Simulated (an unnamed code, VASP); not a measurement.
# Hf24O47 (V_O) in two plane-wave programs, part 2 of 2

Aim: how closely do two programs agree when they are given the same cell, functional and k mesh? The cell is taken from a series of runs on this material, whose earlier steps may have relaxed, scaled, displaced or heated it; both programs get it as it stands.

VASP 6.6.1 and the unnamed code.

So far: The starting structure; the unnamed code: single point, HSE06.

## Step 3: VASP: single point, HSE06

Level of this step: HSE06, spin-polarised from a ferromagnetic start; plane waves and PAW (Hf_pv, O) (VASP).

The same cell, functional and mesh now go to VASP, with its own data sets.

Lines of VASP's logs that name or quote its potential files are left out.

The run reads the wave functions of an earlier VASP run, which isn't shown here.

INCAR reads:

```
SYSTEM = Hf24O47
PREC = Accurate
ENCUT = 520
EDIFF = 1E-06
NELM = 100
ISMEAR = 0
SIGMA = 0.01
LREAL = Auto
ALGO = Normal
LHFCALC = .TRUE.
AEXX = 0.25
GGA = PE
HFSCREEN = 0.208
LASPH = .TRUE.
NELECT = 521
NBANDS = 310
ISPIN = 2
MAGMOM = 0 0.03 0 0 0.02 0 0 -0 0 -0 0 0 0 0 0 -0 0 0 0 -0 0.03 0 0.03 0 0 0.01 0.02 0 0.02 -0 0 -0 -0 0 0 0 0 0 0 0 -0 0 -0 0 0 0 0.03 0 0 -0 0 -0 0.01 0 0 0 0 0 -0 -0 0 0.01 0.01 0.01 -0 0 0 0.01 0 0 -0
LMAXMIX = 4
PRECFOCK = Fast
LORBIT = 11
LWAVE = .FALSE.
LCHARG = .FALSE.
ISIF = 2
NUPDOWN = 1
```

POSCAR reads:

```
Hf24O47
1.0
   10.1921257932      5.1775298282     -0.0032999275
   -5.0960628966      5.1775298282      0.0016499638
   -1.7563578074      0.0000000000     10.3946748381
Hf O
24 47
Direct
    0.2456200000      0.2134000000      0.3536500000
    0.5776400000      0.8846300000      0.3486300000
    0.9117900000      0.5452200000      0.3543500000
    0.2282400000      0.7313900000      0.3956700000
    0.5583400000      0.3879500000      0.3925000000
    0.8941300000      0.0621700000      0.3970500000
    0.0890900000      0.4544300000      0.1469800000
    0.4194600000      0.1216400000      0.1411500000
    0.7562000000      0.7883700000      0.1470200000
    0.1065700000      0.9358700000      0.1045900000
    0.4389800000      0.6026000000      0.1033600000
    0.7732700000      0.2706500000      0.1045400000
    0.2436400000      0.2125600000      0.8535800000
    0.5782600000      0.8808200000      0.8544000000
    0.9129000000      0.5459500000      0.8558100000
    0.2264300000      0.7303600000      0.8952400000
    0.5608200000      0.3986900000      0.8960300000
    0.8939800000      0.0675700000      0.8984000000
    0.0867200000      0.4532300000      0.6466200000
    0.4221000000      0.1227300000      0.6469200000
    0.7614000000      0.7921900000      0.6530900000
    0.1084700000      0.9368000000      0.6038300000
    0.4348400000      0.6028000000      0.6078800000
    0.7726800000      0.2712500000      0.6053500000
    0.0645400000      0.6778700000      0.4897600000
    0.4006900000      0.3531500000      0.4900700000
    0.7238200000      0.9924500000      0.4927900000
    0.2665300000      0.9758100000      0.2595300000
    0.5983700000      0.6437300000      0.2679600000
    0.9322800000      0.3101700000      0.2608800000
    0.2694100000      0.9872500000      0.0085600000
    0.6039500000      0.6548100000      0.0107900000
    0.9373800000      0.3217200000      0.0108300000
    0.0694600000      0.6899000000      0.2413700000
    0.4012600000      0.3551400000      0.2382600000
    0.7359000000      0.0247300000      0.2411500000
    0.1373400000      0.2013700000      0.1714100000
    0.4703400000      0.8695300000      0.1669500000
    0.8027000000      0.5347000000      0.1716600000
    0.2555600000      0.5823000000      0.0793200000
    0.5885100000      0.2500800000      0.0793900000
    0.9219600000      0.9152100000      0.0806900000
    0.1994200000      0.4672700000      0.3307500000
    0.5284900000      0.1316300000      0.3261500000
    0.8640200000      0.7981900000      0.3306200000
    0.0784400000      0.0842600000      0.4196700000
    0.4179400000      0.7463300000      0.4238100000
    0.7435300000      0.4174200000      0.4210500000
    0.0630200000      0.6788800000      0.9909200000
    0.3958300000      0.3459800000      0.9889800000
    0.7296100000      0.0130400000      0.9913700000
    0.2650100000      0.9771100000      0.7590800000
    0.5987900000      0.6442600000      0.7542400000
    0.9316700000      0.3127700000      0.7604500000
    0.2729000000      0.9911500000      0.5088000000
    0.9339200000      0.3183100000      0.5109000000
    0.0677600000      0.6907200000      0.7400500000
    0.4012800000      0.3564600000      0.7411300000
    0.7365600000      0.0263700000      0.7423000000
    0.1372600000      0.2029200000      0.6690900000
    0.4704500000      0.8707100000      0.6709400000
    0.8008600000      0.5346800000      0.6705700000
    0.2553800000      0.5865500000      0.5819300000
    0.5883900000      0.2503600000      0.5780900000
    0.9244200000      0.9182900000      0.5812300000
    0.1956000000      0.4650200000      0.8293500000
    0.5312200000      0.1334900000      0.8302400000
    0.8655600000      0.8013400000      0.8307800000
    0.0776000000      0.0857100000      0.9213300000
    0.4110000000      0.7493700000      0.9187600000
    0.7454800000      0.4207300000      0.9209500000
```

KPOINTS reads:

```
Automatic mesh
0
Gamma
1 1 1
0 0 0
```

PAW data sets: Hf_pv and O (PBE family, release 64).

Run with:

```bash
$ export OMP_NUM_THREADS=3
$ mpirun -np 1 vasp_gam
```

Numbers of over 12 decimals in the logs are rounded to 6 here.

What it wrote:

```text
[banner, memory and clock lines left out]
running    1 mpi-ranks, on    1 nodes
[...]
Offloading initialized ...    1 GPUs detected
[...]
LDA part: xc-table for (Slater+PW92), standard interpolation
 found WAVECAR, reading the header
 POSCAR, INCAR and KPOINTS ok, starting setup
[...]
reading WAVECAR
 the WAVECAR file was read successfully
 initial charge from wavefunction
 entering main loop
       N       E                     dE             d eps       ncg     rms          rms(c)
DAV:   1    -0.869896531302E+03   -0.86990E+03   -0.18201E+01  1320   0.927E+00    0.122E+01
DAV:   2    -0.869893793729E+03    0.27376E-02   -0.92025E-01  1376   0.207E+00    0.729E+00
DAV:   3    -0.869772497765E+03    0.12130E+00   -0.33812E-01  1376   0.111E+00    0.549E+00
DAV:   4    -0.869762048970E+03    0.10449E-01   -0.62039E-02  1388   0.475E-01    0.438E+00
[...]
DAV:  13    -0.869754747610E+03   -0.22258E-05   -0.51089E-07   778   0.188E-03    0.457E-02
DAV:  14    -0.869754748969E+03   -0.13589E-05   -0.20480E-07   754   0.112E-03    0.270E-02
DAV:  15    -0.869754749771E+03   -0.80149E-06   -0.87692E-08   720   0.770E-04
   1 F= -.86975475E+03 E0= -.86975475E+03  d E =-.646512E-49  mag=     1.0000
```

Parts of OUTCAR (step 3):

```text
  FREE ENERGIE OF THE ION-ELECTRON SYSTEM (eV)
  ---------------------------------------------------
  free  energy   TOTEN  =      -869.7547497707 eV

  energy  without entropy=     -869.7547497707  energy(sigma->0) =     -869.75474977

 magnetization (x)
# of ion       s       p       d       tot
------------------------------------------
    1        0.001   0.001   0.001   0.002
    2        0.003   0.010   0.069   0.083
    3        0.000  -0.000   0.000   0.000
    4        0.002   0.002   0.002   0.006
    5        0.006   0.020   0.046   0.072
    6        0.000   0.001   0.002   0.003
    7        0.000   0.000   0.000   0.000
    8       -0.000  -0.000  -0.000  -0.000
    9        0.000   0.000   0.000   0.001
   10        0.000  -0.000  -0.000  -0.000
   11        0.001   0.001   0.001   0.003
   12       -0.000   0.000   0.000   0.000
   13       -0.000   0.000   0.000   0.000
[...]
--------------------------------------------------
tot          0.044   0.187   0.266   0.496
```

The k-mesh is coarse for exact exchange; levels may shift by about 0.1 eV on a finer one. Harder data sets than Hf_pv exist (the GW ones), and pressures, volumes and forces can shift noticeably with them.

## Step 4: Side by side

Known differences besides the potentials themselves: exact exchange at q = 0 is treated differently, which shows on coarse meshes; VASP keeps PBE cores, the unnamed code makes them for the functional; fixed occupations in the unnamed code, narrow Gaussian smearing in VASP; the cutoff is 420 eV in the unnamed code and 520 eV in VASP (PREC = Accurate, projectors in real space); VASP takes a coarser grid for exact exchange (PRECFOCK = Fast); site moments are counted in spheres of each program's own size. Total energies have different zeros and are not compared.

Compared:

```
                             quantity  unnamed  VASP  difference
total moment, fixed by the input (μB)    1.00  1.00        0.00
                  moment on Hf23 (μB)    0.03  0.11       -0.08
                  moment on Hf21 (μB)    0.03  0.10       -0.07
                   moment on Hf2 (μB)    0.03  0.08       -0.06
                   moment on Hf5 (μB)    0.02  0.07       -0.05
```

Forces on 7 of the 71 atoms, those with the largest forces and the largest differences (eV/Å; atoms numbered as in POSCAR):

```
atom        unnamed x, y, z           VASP x, y, z
 Hf2  -0.196, 0.120, -0.200  -0.321, 0.129, -0.355
 Hf5  0.124, -0.077, -0.121  0.251, -0.215, -0.144
 Hf6   0.165, 0.114, -0.210   0.273, 0.081, -0.170
Hf21   0.072, -0.024, 0.139    0.186, 0.145, 0.315
Hf23  -0.212, -0.161, 0.188  -0.396, -0.198, 0.200
 O29  -0.227, -0.004, 0.190  -0.302, -0.006, 0.252
 O59  0.239, -0.015, -0.119  0.314, -0.007, -0.146
```

The forces differ by 54 meV/Å r.m.s., which is 39.0 % of the r.m.s. force of 0.138 eV/Å (both taken over all components). The cell carries a charge of +1 e against a uniform background, so its pressure also hangs on how the neutralising background is counted, and in a defect's cell a gap may be the spacing between its levels.

## Step 5: Summary of results

- r.m.s. force difference (single point, HSE06): 54 meV/Å

In words: The r.m.s. force difference is 54 meV/Å (single point, HSE06), beyond the 12 meV/Å picked in this series as the mark of a large difference. The data sets hold unlike numbers of valence electrons (905 in the unnamed code and 521 in VASP), so part of the differences may come from the potentials. What causes the difference of the single point, HSE06 pair stays open here. Such differences can come from data sets, numerical settings and the points named under the comparisons, not from the functional's error against experiment.

[Lines on the potential files, build, host, timing and source positions are cut from VASP's logs without a mark.]

[Logs are printed without paths, hosts, clocks, repeated set-up lines and the standing remarks that a program may print on its own settings, such as how far it seeks lower states.]

[Hosts, paths, dates, database ids (printed as entryN), source tags and the programs' standing remarks are cut or masked in the printed files.]

[VASP runs that did not converge can be left out without a line of their own.]
